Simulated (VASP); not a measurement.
# ScZn (Pm-3m) in VASP: single point with r2SCAN

Aim: the single point of ScZn with r2SCAN.

Everything below comes from runs of VASP 6.6.1. Logs are shortened: lines on timing, memory, paths and dates and some standing lists are left out, and cuts for length are marked.

## Step 1: The cell of the first run

It takes space group Pm-3m (No. 221, cubic). Conventional cell: a = 3.398 Å, b = 3.398 Å, c = 3.398 Å, α = 90.00°, β = 90.00°, γ = 90.00°. Within 3.9 Å of Zn (site symmetry m-3m) lie 8 Sc at 2.94 Å and 6 Zn at 3.40 Å. Within 3.9 Å of Sc (site symmetry m-3m) lie 8 Zn at 2.94 Å and 6 Sc at 3.40 Å.

## Step 2: Single point, r2SCAN

The input, POSCAR:

```
ScZn
1.0
    3.3983057600      0.0000000000      0.0000000000
    0.0000000000      3.3983057600      0.0000000000
    0.0000000000      0.0000000000      3.3983057600
Zn Sc
1 1
Direct
    0.5000000000      0.5000000000      0.5000000000
    0.0000000000      0.0000000000      0.0000000000
```

The input, INCAR.step1:

```
  PREC = Accurate
  ENCUT = 520
  ISMEAR = 1
  SIGMA = 0.2158
  LREAL = F
  LASPH = T
  NELM = 60
  NBANDS = 18
  GGA = PE
  ALGO = Normal
  EDIFF = 1E-4
  LWAVE = T
  LCHARG = F
```

The input, INCAR.step2:

```
  PREC = Accurate
  ENCUT = 520
  EDIFF = 1E-6
  ISMEAR = 1
  SIGMA = 0.2158
  LREAL = F
  LASPH = T
  NELM = 60
  ALGO = Normal
  ISIF = 2
  LWAVE = F
  LCHARG = F
  METAGGA = R2SCAN
  LMIXTAU = T
  NBANDS = 18
  ISTART = 1
```

The input, KPOINTS:

```
regular mesh
0
Gamma
  10 10 10
```

Potentials or basis: VASP PAW PBE potentials, release 64 (Zn, Sc_sv).

Command:

```
cat potpaw_PBE.64/Zn/POTCAR potpaw_PBE.64/Sc_sv/POTCAR > POTCAR
cp INCAR.step1 INCAR
mpirun -np 1 vasp_std > vasp.out
cp INCAR.step2 INCAR
mpirun -np 1 vasp_std > vasp.out
```

OUTCAR:

```text
PREC = Accurate
   ENCUT = 520
   EDIFF = 1E-6
   ISMEAR = 1
   LREAL = F
   LASPH = T
   NELM = 60
   ISIF = 2
   METAGGA = R2SCAN
   ISTART = 1

 ion  position               nearest neighbor table
   1  0.500  0.500  0.500-   2 2.94   2 2.94   2 2.94   2 2.94   2 2.94   2 2.94   2 2.94   2 2.94

   2  0.000  0.000  0.000-   1 2.94   1 2.94   1 2.94   1 2.94   1 2.94   1 2.94   1 2.94   1 2.94

  LATTYP: Found a simple cubic cell.
 ALAT       =     3.3983057600

  Lattice vectors:

 A1 = (   3.3983057600,   0.0000000000,   0.0000000000)
 A2 = (   0.0000000000,   3.3983057600,   0.0000000000)
 A3 = (   0.0000000000,   0.0000000000,   3.3983057600)

Analysis of symmetry for initial positions (statically):
=====================================================================
 Subroutine PRICEL returns:
 Original cell was already a primitive cell.

 Routine SETGRP: Setting up the symmetry group for a
 simple cubic supercell.

 Subroutine GETGRP returns: Found 48 space group operations
 (whereof 48 operations were pure point group operations)
 out of a pool of 48 trial point group operations.

The static configuration has the point symmetry O_h .

Analysis of symmetry for dynamics (positions and initial velocities):
=====================================================================
 Subroutine PRICEL returns:
 Original cell was already a primitive cell.

 Routine SETGRP: Setting up the symmetry group for a
 simple cubic supercell.

 Subroutine GETGRP returns: Found 48 space group operations
 (whereof 48 operations were pure point group operations)
 out of a pool of 48 trial point group operations.

The dynamic configuration has the point symmetry O_h .

 Subroutine INISYM returns: Found 48 space group operations
 (whereof 48 operations are pure point group operations),
 and found     1 'primitive' translations

----------------------------------------------------------------------------------------

                                     Primitive cell

  volume of cell :      39.2453

  direct lattice vectors                    reciprocal lattice vectors
     3.398305760  0.000000000  0.000000000     0.294264281  0.000000000  0.000000000
     0.000000000  3.398305760  0.000000000     0.000000000  0.294264281  0.000000000
     0.000000000  0.000000000  3.398305760     0.000000000  0.000000000  0.294264281

  length of vectors
     3.398305760  3.398305760  3.398305760     0.294264281  0.294264281  0.294264281

  position of ions in fractional coordinates (direct lattice)
     0.500000000  0.500000000  0.500000000
     0.000000000  0.000000000  0.000000000

  ion indices of the primitive-cell ions
   primitive index   ion index
                 1           1
                 2           2

----------------------------------------------------------------------------------------

 KPOINTS: regular mesh

Automatic generation of k-mesh.
 Grid dimensions read from file:
 generate k-points for:   10   10   10

 Generating k-lattice:

  Cartesian coordinates                     Fractional coordinates (reciprocal lattice)
     0.029426428  0.000000000  0.000000000     0.100000000  0.000000000  0.000000000
     0.000000000  0.029426428  0.000000000     0.000000000  0.100000000  0.000000000
     0.000000000  0.000000000  0.029426428     0.000000000  0.000000000  0.100000000

  Length of vectors
     0.029426428  0.029426428  0.029426428

  Shift w.r.t. Gamma in fractional coordinates (k-lattice)
     0.000000000  0.000000000  0.000000000

 Subroutine IBZKPT returns following result:
 ===========================================

 Found     56 irreducible k-points:

 Following reciprocal coordinates:
            Coordinates               Weight
  0.000000  0.000000  0.000000      1.000000
  0.100000  0.000000  0.000000      6.000000
  0.200000  0.000000  0.000000      6.000000
  0.300000  0.000000  0.000000      6.000000
  0.400000  0.000000  0.000000      6.000000
  0.500000  0.000000  0.000000      3.000000
[... 16 lines left out ...]
  0.200000  0.100000  0.100000     24.000000
  0.300000  0.100000  0.100000     24.000000
 [... further k-points ...]
   k-points           NKPTS =     56   k-points in BZ     NKDIM =     56   number of bands    NBANDS=     18
   number of dos      NEDOS =    301   number of ions     NIONS =      2
   total plane-waves  NPLWV =  21952
   dimension x,y,z NGX =    28 NGY =   28 NGZ =   28
   dimension x,y,z NGXF=    56 NGYF=   56 NGZF=   56
   ions per type =               1   1
   NGX,Y,Z   is equivalent  to a cutoff of  13.70, 13.70, 13.70 a.u.
   NGXF,Y,Z  is equivalent  to a cutoff of  27.40, 27.40, 27.40 a.u.
 SYSTEM =  unknown system
   PREC   = accura    normal or accurate (medium, high low for compatibility)
   ISTART =      1    job   : 0-new  1-cont  2-samecut
   ICHARG =      0    charge: 1-file 2-atom 10-const
   ISPIN  =      1    spin polarized calculation?
   LNONCOLLINEAR =      F non collinear calculations
   LSORBIT =      F    spin-orbit coupling
   LASPH  =      T    aspherical Exc in radial PAW
   ENCUT  =  520.0 eV  38.22 Ry    6.18 a.u.   6.32  6.32  6.32*2*pi/ulx,y,z
   NELM   =     60;   NELMIN=  2; NELMDL=  0     # of ELM steps
   EDIFF  = 0.1E-05   stopping-criterion for ELM
   LREAL  =      F    real-space projection
   EDIFFG = 0.1E-04   stopping-criterion for IOM
   NSW    =      0    number of steps for IOM
   IBRION =     -1    ionic relax: 0-MD 1-quasi-New 2-CG
   NFREE  =      0    steps in history (QN), initial steepest desc. (CG)
   ISIF   =      2    stress and relaxation
   ISYM   =      2    0-nonsym 1-usesym 2-fastsym
   POTIM  = 0.5000    time-step for ionic-motion
   TEBEG  =    0.0;   TEEND  =   0.0 temperature during run
   PSTRESS=    0.0 pullay stress
   NELECT =      23.0000    total number of electrons
   NUPDOWN=      -1.0000    fix difference up-down
   EMIN   =  10.00;   EMAX   =-10.00  energy-range for DOS
   EFERMI =   0.00;   METHOD = LEGACY
   ISMEAR =     1;   SIGMA  =   0.22  broadening in eV -4-tet -1-fermi 0-gaus
   EFERMI_NEDOS =   21; number of points for ismear=-14 and -15
   IALGO  =     38    algorithm
   IMIX   =      4    mixing-type and parameters
     AMIX     =   0.40;   BMIX     =  1.00
     AMIX_MAG =   1.60;   BMIX_MAG =  1.00
  volume/ion in A,a.u.               =      19.62       132.42
  Fermi-wavevector in a.u.,A,eV,Ry     =   1.370003  2.588931 25.536903  1.876909
  Thomas-Fermi vector in A             =   2.495828
   LORBIT       =      0    0 simple, 1 ext, 2 COOP (PROOUT), +10 PAW based schemes
   METAGGA = R2SCAN    functional components
   LHFCALC =     F    Hartree Fock is set to
   AEXX    =    0.0000 exact exchange contribution
   IVDW    =     0    specifies the selected vdW correction
   LEPSILON=     F    determine dielectric tensor
   LRPA    =     F    only Hartree local field effects (RPA)
 non-spin polarized calculation
 Methfessel and Paxton  Order N= 1 SIGMA  =   0.22
  energy-cutoff  :      520.00
  volume of cell :       39.25
 maximum number of plane-waves:      1082
 NGX is ok and might be reduce to    28
   NGX = 13   NGY = 13   NGZ = 13

 number of electron      22.9999990 magnetization

 Free energy of the ion-electron system (eV)
  ---------------------------------------------------
  ext. energy  EPLUGINS =         0.00000000
  ---------------------------------------------------
  free energy    TOTEN  =       -21.07365245 eV

  energy without entropy =      -21.07260505  energy(sigma->0) =      -21.07330331

 E-fermi :   3.4227     XC(G=0): -11.4832

 val. band max:        3.3911811314   @ k =   0.2000   0.2000   0.1000
 cond. band min:       3.4753654294   @ k =   0.3000   0.2000   0.2000
 fundamental gap:      0.0841842979
 Fermi energy:         3.4227341831

 k-point     1 :       0.0000    0.0000    0.0000
  band No.  band energies     occupation
      1     -48.5995      2.00000
      2     -26.1713      2.00000
      3     -26.1713      2.00000
      4     -26.1713      2.00000
      5      -4.5059      2.00000
      6      -3.9795      2.00000
[... 10 lines left out ...]
     17       8.8415      0.00000
     18       8.8415      0.00000

 k-point     2 :       0.1000    0.0000    0.0000
  band No.  band energies     occupation
      1     -48.5982      2.00000
      2     -26.1863      2.00000
      3     -26.1700      2.00000
      4     -26.1700      2.00000
      5      -4.3571      2.00000
      6      -3.9718      2.00000
[... 10 lines left out ...]
     17       9.2586      0.00000
     18       9.2586      0.00000

 k-point     3 :       0.2000    0.0000    0.0000
  band No.  band energies     occupation
      1     -48.5951      2.00000
      2     -26.2254      2.00000
      3     -26.1667      2.00000
      4     -26.1667      2.00000
      5      -4.0118      2.00000
      6      -3.9517      2.00000
[... 10 lines left out ...]
     17      10.2087      0.00000
     18      10.2087      0.00000

 k-point     4 :       0.3000    0.0000    0.0000
  band No.  band energies     occupation
      1     -48.5912      2.00000
      2     -26.2732      2.00000
      3     -26.1626      2.00000
      4     -26.1626      2.00000
      5      -3.9267      2.00000
      6      -3.9014      2.00000
[... 375 lines left out ...]
      4     -26.1827      2.00000
      5      -4.0732      2.00000
      6      -3.9361      2.00000
[... 10 lines left out ...]
     17       8.8833      0.00000
     18       8.9402      0.00000

 k-point    23 :       0.2000    0.1000    0.1000
  band No.  band energies     occupation
      1     -48.5927      2.00000
      2     -26.2223      2.00000
      3     -26.1807      2.00000
      4     -26.1793      2.00000
      5      -3.9191      2.00000
      6      -3.9064      2.00000
[... 10 lines left out ...]
     17       9.5605      0.00000
     18       9.7327      0.00000

 k-point    24 :       0.3000    0.1000    0.1000
  band No.  band energies     occupation
      1     -48.5888      2.00000
      2     -26.2696      2.00000
      3     -26.1762      2.00000
      4     -26.1750      2.00000
      5      -3.8978      2.00000
      6      -3.8544      2.00000
[... 10 lines left out ...]
     17      10.3660      0.00000
     18      10.7042      0.00000

 [... further k-points ...]

------------------------ aborting loop because EDIFF is reached ----------------------------------------

  FORCE on cell =-STRESS in cart. coord.  units (eV):
  Direction    XX          YY          ZZ          XY          YZ          ZX
  --------------------------------------------------------------------------------------
  -------------------------------------------------------------------------------------
  Total       -1.0019320     -1.0019320     -1.0019320      0.0000000     -0.0000000      0.0000000
  in kB      -40.9035951    -40.9035951    -40.9035951      0.0000000     -0.0000000      0.0000000
  external PRESSURE =     -40.9035951 kB  Pullay stress =       0.0000000 kB

 VOLUME and BASIS-vectors are now :
 -----------------------------------------------------------------------------
  energy-cutoff  :      520.00
  volume of cell :       39.25
      direct lattice vectors                 reciprocal lattice vectors
     3.398305760  0.000000000  0.000000000     0.294264281  0.000000000  0.000000000
     0.000000000  3.398305760  0.000000000     0.000000000  0.294264281  0.000000000
     0.000000000  0.000000000  3.398305760     0.000000000  0.000000000  0.294264281

 POSITION                                       TOTAL-FORCE (eV/Angst)
 -----------------------------------------------------------------------------------
      1.69915      1.69915      1.69915         0.000000      0.000000      0.000000
      0.00000      0.00000      0.00000         0.000000      0.000000      0.000000
 -----------------------------------------------------------------------------------
    total drift:                                0.000000      0.000000      0.000000

  FREE ENERGIE OF THE ION-ELECTRON SYSTEM (eV)
  ---------------------------------------------------
  free  energy   TOTEN  =       -21.0736524452 eV

  energy  without entropy=      -21.0726050455  energy(sigma->0) =      -21.07330331
```

Wall time 2.3 min (1 thread of Intel Xeon Platinum 8375C at 2.90GHz (Ice Lake), shared host); peak memory 0.19 GiB.

What came out:

| Item | Value |
| --- | --- |
| Free energy | -21.0737 eV |
| Pressure | -4.1 GPa |
| Band gap on the k mesh | zero (an odd number of electrons rules out a gap without spin polarisation) |

Levels at points of the mesh, in eV from the Fermi level:
| k point | band 8 | band 9 | band 10 | band 11 | band 12 | band 13 | band 14 | band 15 | band 16 | band 17 |
| --- | --- | --- | --- | --- | --- | --- | --- | --- | --- | --- |
| (0.00, 0.00, 0.00) | -7.11 | -7.11 | -7.11 | 0.17 | 0.17 | 2.94 | 2.94 | 2.94 | 5.42 | 5.42 |
| (0.50, 0.00, 0.00) | -7.17 | -7.08 | -4.71 | -3.77 | 0.50 | 1.27 | 1.27 | 2.97 | 3.89 | 9.73 |
| (0.50, 0.50, 0.00) | -7.22 | -6.96 | -3.67 | -0.82 | -0.82 | 0.29 | 2.14 | 2.14 | 3.64 | 5.19 |
| (0.50, 0.50, 0.50) | -6.95 | -6.95 | -1.72 | -1.72 | -1.72 | 0.74 | 3.70 | 3.70 | 4.92 | 4.92 |

Caveat: the cell stands under tension; the PAW data sets were made with another functional, which shifts forces and pressure a little.
